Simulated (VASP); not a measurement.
# Si16O33 (a cell with a defect) in VASP: further runs, part 3 of 3

VASP 6.6.1. The steps go on from the part before.

### 5 Single point, PBE

INCAR reads:

```
PREC = Accurate ; ENCUT = 520
EDIFF = 1E-6 ; ISMEAR = -1
SIGMA = 0.01 ; LREAL = Auto
LASPH = T ; NELM = 120
ALGO = Normal ; ISIF = 2
LWAVE = F ; LCHARG = F
GGA = PE ; NBANDS = 161
GGA_COMPAT = F
```

KPOINTS reads:

```
Automatic mesh
0
Gamma
  1 1 1
  0.25 0.25 0.25
```

POSCAR reads:

```
Si16O33
1.0
   -5.0813926900      5.0813926900      7.0944098900
    5.0813926900     -5.0813926900      7.0944098900
    5.0813926900      5.0813926900     -7.0944098900
Si O
16 33
Direct
    0.1340506900      0.1326666100      0.7571941200
    0.1215970700      0.5967919800      0.2283888800
    0.6304811800      0.1541049400      0.2661411600
    0.6053460400      0.6036565000      0.7282340400
    0.5087915800      0.3005132000      0.0412058200
    0.4930173900      0.7574674300      0.5049171500
    1.0075423400      0.2463550600      0.4999939300
    0.9833521800      0.7125302900     -0.0330121300
   -0.0214266700      0.2178229300     -0.0253836700
    0.0490453700      0.7659958600      0.5339624900
    0.4815366900      0.2321515500      0.4862786400
    0.5118477500      0.7774932400      0.0298429300
    0.1018269700      0.0882721400      0.2196925300
    0.1782974600      0.6220011000      0.7859668500
    0.5993006700      0.1244097400      0.7563125200
    0.6730935600      0.6864965200      0.3055015100
    0.0656497600      0.1290547900      0.8717971300
    0.0611657300      0.6452539900      0.3637554500
    0.5961329500      0.1714602600      0.4146564900
    0.5281928800      0.6527924500      0.8538849200
    0.1303891000      0.4302063200      0.6311233500
    0.0064476800      0.9009646200      0.0400794200
    0.5953400700      0.4922586100      0.1556616800
    0.4793745100      0.9364459100      0.6041909900
    0.3171408400      0.2599161700      0.8975822000
    0.3133747100      0.6222238900      0.3445850200
    0.8227731300      0.2353837600      0.3709149300
    0.7906374700      0.6199061000      0.8595764600
    0.2945351700      0.1198090700      0.3162932600
    0.3445699100      0.7040113600      0.9994376600
    0.7837259400      0.1299173200      0.8239639500
    0.8623364200      0.7330877600      0.4643473500
    0.0429792100      0.2035471300      0.1482654400
    0.1387569100      0.7342214500      0.6993396900
    0.5401059700      0.2238978400      0.6628228500
    0.6585829500      0.7727578400      0.2010696500
    0.0224970100      0.4081669700      0.0537150200
    0.1381240100      0.9540046000      0.6305295500
    0.4969195200      0.4184205400      0.5517049600
    0.5643167600      0.9640441400      0.0977486100
    0.0609656600      0.1256163600      0.3690349200
    0.0342098100      0.6254360200      0.8237875300
    0.5896337300      0.2040720100      0.9340539200
    0.5868639100      0.7534429200      0.4126965300
    0.5347727900      0.2508684700      0.1812254900
    0.5948739600      0.7213007300      0.6616838000
    1.0157777800      0.1866240300      0.6263774100
    1.0867455200      0.7069447600      0.1481474800
    0.3375635500      0.6923015200      0.7489685400
```

The run is started by

```sh
$ cat potpaw_PBE.64/Si/POTCAR potpaw_PBE.64/O/POTCAR > POTCAR
$ mpirun -np 1 vasp_std > vasp.out
```

Wall time 12 min (1 thread of Intel Xeon 8259CL, shared host); peak memory 0.96 GiB.

Results (log left out):

```
Free energy            : -381.6271 eV
Pressure               : 0.0 GPa
Largest force          : 0.119 eV/Å
Band gap on the k mesh : 2.29 eV
```

Forces in eV/Å, atoms in the order of the input:
```
Si   0.002  0.010 -0.001
Si  -0.013  0.001 -0.012
Si   0.011  0.007  0.012
Si   0.055 -0.007 -0.047
Si   0.021 -0.001  0.012
Si   0.009  0.021  0.002
Si   0.001  0.008  0.002
Si   0.019 -0.026 -0.037
Si  -0.003 -0.010 -0.013
Si  -0.011  0.010 -0.005
Si   0.008 -0.005 -0.010
Si   0.021  0.072  0.040
Si   0.000  0.004  0.002
Si   0.016 -0.070  0.009
Si   0.015 -0.001 -0.002
Si   0.014  0.031  0.034
O    0.012 -0.023  0.045
O   -0.005 -0.008  0.035
O    0.000 -0.036  0.022
O   -0.097  0.010  0.068
O    0.005 -0.021 -0.045
O   -0.004  0.026 -0.034
O    0.017  0.043 -0.005
O   -0.002  0.047  0.033
O   -0.011  0.004 -0.022
O    0.041 -0.015  0.006
O    0.002  0.009 -0.036
O    0.014  0.003  0.047
O    0.017 -0.006 -0.009
O    0.005  0.000 -0.003
O    0.013 -0.001 -0.016
O   -0.039 -0.017  0.027
O   -0.031  0.001  0.001
O    0.002  0.028 -0.053
O   -0.022  0.001 -0.003
O    0.038 -0.068 -0.049
O    0.001  0.019 -0.022
O    0.012  0.004 -0.041
O   -0.017  0.041 -0.015
O    0.013  0.027 -0.016
O    0.004 -0.018  0.044
O   -0.025  0.040  0.057
O    0.018 -0.048  0.001
O   -0.037 -0.021 -0.031
O   -0.023 -0.009  0.017
O   -0.026 -0.038 -0.002
O   -0.010 -0.004  0.035
O   -0.038 -0.013 -0.007
O    0.009 -0.005 -0.018
```

Stress tensor (GPa, compression positive):
```
 0.11  0.08  0.42
 0.08 -0.34 -0.07
 0.42 -0.07  0.30
```

Levels at points of the mesh, in eV from the valence-band top:
```
           k point  band 129  band 130  band 131  band 132  band 133  band 134
(0.25, 0.25, 0.25)     -0.42     -0.19      0.00      2.29      6.71      6.76
```

Caveat: the k points lie up to 0.76 Å⁻¹ apart.

### 6 Single point, PBE

INCAR reads:

```
SYSTEM = Si16O33
PREC     = Accurate       ! precision mode
ENCUT    = 520            ! plane-wave cutoff, eV
EDIFF    = 1E-6           ! SCF threshold, eV
ISMEAR   = -1             ! smearing method
SIGMA    = 0.01           ! smearing width, eV
LREAL    = Auto         
LASPH    = .True.         ! aspherical terms in the spheres
NELM     = 120            ! most SCF steps
ALGO     = Normal         ! electronic algorithm
ISIF     = 2              ! what is computed and relaxed
LWAVE    = .False.        ! write WAVECAR
LCHARG   = .False.        ! write CHGCAR
GGA      = PE             ! functional
NBANDS   = 161            ! bands
GGA_COMPAT= .False.
```

KPOINTS is that of step 5.

POSCAR reads:

```
Si16O33
1.0
   -5.0813926900      5.0813926900      7.0944098900
    5.0813926900     -5.0813926900      7.0944098900
    5.0813926900      5.0813926900     -7.0944098900
Si O
16 33
Direct
    0.0903880600      0.1370520400      0.7524872000
    0.1332500300      0.6066009200      0.2087474900
    0.6201626100      0.1628868600      0.2717784800
    0.6352910900      0.6289329200      0.7655601100
    0.4698045100      0.2751149100      0.0040113700
    0.5110376200      0.7539701200      0.5174474100
    0.9818473800      0.2660515300      0.5233925400
    1.0116644500      0.7390582600     -0.0348964800
   -0.0106776800      0.2301612200      0.0151283400
    0.0412047100      0.7766007600      0.4904476100
    0.4946286100      0.2550935600      0.5261872800
    0.5649282800      0.7907670600      0.0728303500
    0.1144053900      0.1157482800      0.2759923500
    0.1885880300      0.6287848100      0.7813448700
    0.6114494900      0.1276523000      0.7683747700
    0.6780001200      0.6474653800      0.3034034000
    0.0282888900      0.1145697900      0.8641074800
    0.0467529900      0.6983750700      0.3104159400
    0.5478500500      0.1656456700      0.3848938600
    0.6210289300      0.6888844600      0.9379944100
    0.1311594700      0.4364340100      0.6841451700
    0.0373649600      0.9270283500      0.1018724500
    0.5783624300      0.4623582300      0.1170926400
    0.5326055200      0.9412713200      0.5864902400
    0.2786185300      0.2563873600      0.8960947800
    0.3214369500      0.6437683900      0.3580686600
    0.8079503900      0.2847754000      0.4106412700
    0.8200640600      0.6357595200      0.8324695200
    0.3060293500      0.1601953800      0.4236428300
    0.3710593800      0.7171819900      0.9678834500
    0.7977797100      0.1639747400      0.9247139200
    0.8708209600      0.6746026200      0.4265189500
    0.0908625000      0.2279048700      0.1982657900
    0.2053754400      0.7919319200      0.6684908100
    0.6067677800      0.2494026700      0.7058547300
    0.6567304100      0.7761816000      0.2479252700
    0.0401434900      0.4129900700      0.0733636600
    0.0701092500      0.9669569200      0.5856886500
    0.5180072900      0.4422924800      0.5946512300
    0.6150976900      0.9794030100      0.1463521600
    0.0228112000      0.1445638300      0.3783410600
    0.0711267300      0.7166438100      0.8331942100
    0.5064535500      0.1554276400      0.8545755700
    0.6143692200      0.6833904200      0.4326444400
    0.5104776100      0.2237006400      0.1454888800
    0.5792818000      0.7449390800      0.6950201600
    0.9703901000      0.2050078500      0.6407876300
    1.1182586900      0.6691854200      0.0828535200
    0.1799810100      0.6211498100      0.6082755200
```

Potentials or basis: VASP PAW PBE potentials, release 64 (Si, O).

The run is started by

```sh
$ cat potpaw_PBE.64/Si/POTCAR potpaw_PBE.64/O/POTCAR > POTCAR
$ mpirun -np 1 vasp_std > vasp.out
```

OUTCAR:

```text
SYSTEM = Si16O33
   PREC = Accurate
   ENCUT = 520
   EDIFF = 1E-6
   ISMEAR = -1
   LREAL = Auto
   LASPH = .True.
   NELM = 120
   ISIF = 2
   GGA = PE

 ion  position               nearest neighbor table
   1  0.090  0.137  0.752-  38 1.62  47 1.63  17 1.63  25 1.63   7 2.96   9 3.03  10 3.11   5 3.14

   2  0.133  0.607  0.209-  26 1.62  37 1.62  18 1.63  48 1.63   8 3.11  10 3.12
   3  0.620  0.163  0.272-  45 1.62  19 1.62  40 1.63  27 1.64   7 3.00  12 3.14
   4  0.635  0.629  0.766-  20 1.62  46 1.63  39 1.63  28 1.63   6 3.08  11 3.09   8 3.14
   5  0.470  0.275  0.004-  43 1.62  45 1.62  23 1.63  25 1.63   1 3.14  15 3.14
   6  0.511  0.754  0.517-  44 1.62  26 1.62  46 1.63  24 1.63   4 3.08  15 3.10
   7  0.982  0.266  0.523-  21 1.62  47 1.63  41 1.63  27 1.63   1 2.96   3 3.00  14 3.09
   8  0.012  0.739  0.965-  22 1.62  28 1.62  48 1.63  42 1.64  14 3.03   2 3.11   4 3.14
   9  0.989  0.230  0.015-  37 1.62  33 1.63  31 1.63  17 1.64   1 3.03  13 3.10  15 3.13
  10  0.041  0.777  0.490-  38 1.61  18 1.62  32 1.62  34 1.67  49 2.47  16 3.05   1 3.11   2 3.12
[... 11 lines left out ...]
  19  0.548  0.166  0.385-   3 1.62  11 1.62
  20  0.621  0.689  0.938-  12 1.62   4 1.62
  21  0.131  0.436  0.684-  14 1.61   7 1.62
  22  0.037  0.927  0.102-   8 1.62  13 1.62
[... 9 lines left out ...]
  32  0.871  0.675  0.427-  10 1.62  16 1.63
  33  0.091  0.228  0.198-   9 1.63  13 1.63
  34  0.205  0.792  0.668-  49 1.49  10 1.67  14 2.47
  35  0.607  0.249  0.706-  15 1.63  11 1.63
  36  0.657  0.776  0.248-  12 1.63  16 1.63
  37  0.040  0.413  0.073-   2 1.62   9 1.62
  38  0.070  0.967  0.586-  10 1.61   1 1.62
  39  0.518  0.442  0.595-  11 1.63   4 1.63
  40  0.615  0.979  0.146-  12 1.63   3 1.63
  41  0.023  0.145  0.378-   7 1.63  13 1.63
  42  0.071  0.717  0.833-  14 1.63   8 1.64
  43  0.506  0.155  0.855-   5 1.62  15 1.62
  44  0.614  0.683  0.433-  16 1.62   6 1.62
  45  0.510  0.224  0.145-   3 1.62   5 1.62
  46  0.579  0.745  0.695-   6 1.63   4 1.63
  47  0.970  0.205  0.641-   1 1.63   7 1.63
  48  0.118  0.669  0.083-   2 1.63   8 1.63
  49  0.180  0.621  0.608-  34 1.49  14 1.67  10 2.47

  LATTYP: Found a body centered tetragonal cell.
 ALAT       =    10.1627853800
 C/A-ratio  =     1.3961546219

  Lattice vectors:

 A1 = (  -5.0813926900,   5.0813926900,   7.0944098900)
 A2 = (   5.0813926900,  -5.0813926900,   7.0944098900)
 A3 = (   5.0813926900,   5.0813926900,  -7.0944098900)

Analysis of symmetry for initial positions (statically):
=====================================================================
 Subroutine PRICEL returns:
 Original cell was already a primitive cell.

 Routine SETGRP: Setting up the symmetry group for a
 body centered tetragonal supercell.

 Subroutine GETGRP returns: Found  1 space group operations
 (whereof  1 operations were pure point group operations)
 out of a pool of 16 trial point group operations.

The static configuration has the point symmetry C_1 .

Analysis of symmetry for dynamics (positions and initial velocities):
=====================================================================
 Subroutine PRICEL returns:
 Original cell was already a primitive cell.

 Routine SETGRP: Setting up the symmetry group for a
 body centered tetragonal supercell.

 Subroutine GETGRP returns: Found  1 space group operations
 (whereof  1 operations were pure point group operations)
 out of a pool of 16 trial point group operations.

The dynamic configuration has the point symmetry C_1 .
[... 139 lines left out ...]

  Shift w.r.t. Gamma in fractional coordinates (k-lattice)
     0.250000000  0.250000000  0.250000000

 Subroutine IBZKPT returns following result:
 ===========================================

 Found      1 irreducible k-points:

 Following reciprocal coordinates:
            Coordinates               Weight
  0.250000  0.250000  0.250000      2.000000
   k-points           NKPTS =      1   k-points in BZ     NKDIM =      1   number of bands    NBANDS=    161
   number of dos      NEDOS =    301   number of ions     NIONS =     49
   total plane-waves  NPLWV = 512000
   dimension x,y,z NGX =    80 NGY =   80 NGZ =   80
   dimension x,y,z NGXF=   160 NGYF=  160 NGZF=  160
   ions per type =              16  33
   NGX,Y,Z   is equivalent  to a cutoff of  13.17, 13.17, 13.17 a.u.
   NGXF,Y,Z  is equivalent  to a cutoff of  26.34, 26.34, 26.34 a.u.
 SYSTEM =  Si16O33
   PREC   = accura    normal or accurate (medium, high low for compatibility)
   ISTART =      0    job   : 0-new  1-cont  2-samecut
   ICHARG =      2    charge: 1-file 2-atom 10-const
   ISPIN  =      1    spin polarized calculation?
   LNONCOLLINEAR =      F non collinear calculations
   LSORBIT =      F    spin-orbit coupling
   LASPH  =      T    aspherical Exc in radial PAW
   ENCUT  =  520.0 eV  38.22 Ry    6.18 a.u.  18.78 18.78 18.78*2*pi/ulx,y,z
   NELM   =    120;   NELMIN=  2; NELMDL= -5     # of ELM steps
   EDIFF  = 0.1E-05   stopping-criterion for ELM
   LREAL  =      T    real-space projection
   EDIFFG = 0.1E-04   stopping-criterion for IOM
   NSW    =      0    number of steps for IOM
   IBRION =     -1    ionic relax: 0-MD 1-quasi-New 2-CG
   NFREE  =      0    steps in history (QN), initial steepest desc. (CG)
   ISIF   =      2    stress and relaxation
   ISYM   =      2    0-nonsym 1-usesym 2-fastsym
   POTIM  = 0.5000    time-step for ionic-motion
   TEBEG  =    0.0;   TEEND  =   0.0 temperature during run
   PSTRESS=    0.0 pullay stress
   NELECT =     262.0000    total number of electrons
   NUPDOWN=      -1.0000    fix difference up-down
   EMIN   =  10.00;   EMAX   =-10.00  energy-range for DOS
   EFERMI =   0.00;   METHOD = LEGACY
   ISMEAR =    -1;   SIGMA  =   0.01  broadening in eV -4-tet -1-fermi 0-gaus
   EFERMI_NEDOS =   21; number of points for ismear=-14 and -15
   IALGO  =     38    algorithm
   IMIX   =      4    mixing-type and parameters
     AMIX     =   0.40;   BMIX     =  1.00
     AMIX_MAG =   1.60;   BMIX_MAG =  1.00
  volume/ion in A,a.u.               =      14.95       100.91
  Fermi-wavevector in a.u.,A,eV,Ry     =   1.161969  2.195804 18.370215  1.350173
  Thomas-Fermi vector in A             =   2.298536
   LORBIT       =      0    0 simple, 1 ext, 2 COOP (PROOUT), +10 PAW based schemes
   GGA     = PE    functional components
[... 5 lines left out ...]
 non-spin polarized calculation
  energy-cutoff  :      520.00
  volume of cell :      732.73
 maximum number of plane-waves:     19720
 NGX is ok and might be reduce to    80
   NGX = 37   NGY = 37   NGZ = 37

 number of electron     261.9999998 magnetization

 Free energy of the ion-electron system (eV)
  ---------------------------------------------------
  ext. energy  EPLUGINS =         0.00000000
  ---------------------------------------------------
  free energy    TOTEN  =      -382.84865340 eV

  energy without entropy =     -382.84865340  energy(sigma->0) =     -382.84865340

 E-fermi :   0.5825     XC(G=0):  -8.2092

 val. band max:        0.3345309318   @ k =   0.2500   0.2500   0.2500
 cond. band min:       5.0384106572   @ k =   0.2500   0.2500   0.2500
 fundamental gap:      4.7038797254
 Fermi energy:         0.5825010146

 k-point     1 :       0.2500    0.2500    0.2500
  band No.  band energies     occupation
      1     -20.8767      2.00000
      2     -19.3033      2.00000
      3     -19.2614      2.00000
      4     -19.2470      2.00000
      5     -19.1456      2.00000
      6     -18.9541      2.00000
[... 135 lines left out ...]
    142       8.6699      0.00000
    143       8.7618      0.00000
 [bands above 143 left out]

------------------------ aborting loop because EDIFF is reached ----------------------------------------

  FORCE on cell =-STRESS in cart. coord.  units (eV):
  Direction    XX          YY          ZZ          XY          YZ          ZX
  --------------------------------------------------------------------------------------
  -------------------------------------------------------------------------------------
  Total       -0.0656807      1.9065095      4.1094057     -0.9136101     -4.0366630      2.2115453
  in kB       -0.1436173      4.1687685      8.9856151     -1.9976973     -8.8265562      4.8357590
  external PRESSURE =       4.3369221 kB  Pullay stress =       0.0000000 kB

 VOLUME and BASIS-vectors are now :
 -----------------------------------------------------------------------------
  energy-cutoff  :      520.00
  volume of cell :      732.73
      direct lattice vectors                 reciprocal lattice vectors
    -5.081392690  5.081392690  7.094409890     0.000000000  0.098398221  0.070478025
     5.081392690 -5.081392690  7.094409890     0.098398221  0.000000000  0.070478025
     5.081392690  5.081392690 -7.094409890     0.098398221  0.098398221  0.000000000

 POSITION                                       TOTAL-FORCE (eV/Angst)
 -----------------------------------------------------------------------------------
      4.06080      3.58656     -3.72490         0.012616      0.006518     -0.003717
      3.46601     -1.34455      3.76787        -0.036073     -0.002606      0.009181
     -0.94258      3.70461      3.62717         0.006033     -0.019164      0.002715
      3.85780      3.92242      3.53773         0.009723      0.008625     -0.004903
     -0.96891      1.00968      5.25631         0.014475     -0.019710     -0.001542
      3.86379      1.39492      5.30350        -0.006770     -0.005014     -0.006470
[... 41 lines left out ...]
      3.22049     -2.37846      4.99865        -0.007874     -0.010072     -0.021413
      5.33264      0.84913      1.36819        -0.128616      0.007766     -0.071596
 -----------------------------------------------------------------------------------
    total drift:                               -0.021931      0.009060      0.002146

  FREE ENERGIE OF THE ION-ELECTRON SYSTEM (eV)
  ---------------------------------------------------
  free  energy   TOTEN  =      -382.8486533986 eV

  energy  without entropy=     -382.8486533986  energy(sigma->0) =     -382.84865340
```

Run time: 11 min. Hardware: 1 thread of Intel Xeon 8259CL, shared host; peak memory 0.93 GiB.

Results:

| Property | Result |
| --- | --- |
| Free energy | -382.8487 eV |
| Pressure | 0.4 GPa |
| Largest force | 0.160 eV/Å |
| Band gap on the k mesh | 4.70 eV |

Forces on the atoms (eV/Å):
```
Si   0.013  0.007 -0.004
Si  -0.036 -0.003  0.009
Si   0.006 -0.019  0.003
Si   0.010  0.009 -0.005
Si   0.014 -0.020 -0.002
Si  -0.007 -0.005 -0.006
Si   0.008  0.017 -0.004
Si  -0.013 -0.028  0.025
Si   0.026  0.005 -0.021
Si  -0.001 -0.047  0.023
Si  -0.001 -0.014 -0.013
Si   0.017  0.017  0.019
Si   0.010  0.006 -0.042
Si   0.004  0.032 -0.011
Si   0.008  0.002 -0.015
Si   0.003  0.023 -0.007
O    0.002 -0.016  0.066
O    0.009  0.031 -0.007
O    0.020 -0.021  0.034
O    0.008 -0.028  0.000
O    0.000 -0.043 -0.007
O   -0.010 -0.003  0.009
O    0.010  0.030 -0.036
O    0.015  0.036 -0.016
O   -0.015 -0.013 -0.031
O    0.028 -0.020  0.033
O   -0.022 -0.001 -0.030
O    0.041 -0.009  0.026
O    0.006  0.000  0.033
O   -0.016  0.007  0.042
O   -0.009 -0.009  0.022
O   -0.006 -0.018  0.032
O   -0.014  0.002 -0.036
O    0.118  0.014  0.107
O   -0.022 -0.010 -0.036
O   -0.019  0.000 -0.014
O    0.004  0.017 -0.026
O   -0.033  0.024 -0.046
O   -0.020  0.043 -0.021
O    0.011  0.017 -0.039
O   -0.003  0.019  0.048
O    0.014  0.035 -0.031
O    0.009 -0.010  0.049
O    0.006 -0.030  0.012
O   -0.014 -0.001  0.019
O   -0.038 -0.004 -0.013
O    0.017 -0.020  0.000
O   -0.008 -0.010 -0.021
O   -0.129  0.008 -0.072
```

Caveat: the k points lie up to 0.76 Å⁻¹ apart.

### 7 Overview

| level | cell | k mesh | cutoff (eV) | gap on the mesh (eV) | pressure (GPa) | largest force (eV/Å) |
| --- | --- | --- | --- | --- | --- | --- |
| r2SCAN | as given, atomic positions A | 1 × 1 × 1 | 580 | 2.81 | -4.5 | 0.59 |
| r2SCAN | as given, atomic positions B | 1 × 1 × 1 | 580 | 5.42 | -4.1 | 0.38 |
| PBE | as given, atomic positions C | 1 × 1 × 1, shifted | 520 | 4.69 | 0.5 | 0.13 |
| PBE | as given, atomic positions A | 1 × 1 × 1, shifted | 520 | 2.29 | 0.0 | 0.12 |
| PBE | as given, atomic positions B | 1 × 1 × 1, shifted | 520 | 4.70 | 0.4 | 0.16 |

Alike in all rows: task single point; potentials or basis VASP PAW PBE potentials, release 64 (Si, O); no spin polarisation; smearing fermi-dirac 0.01 eV.

Caveats: all runs use coarse meshes; the PAW data sets were made with another functional, which shifts forces and pressure a little (at least some runs).

Absolute energies hang on the potentials; compare differences alone.
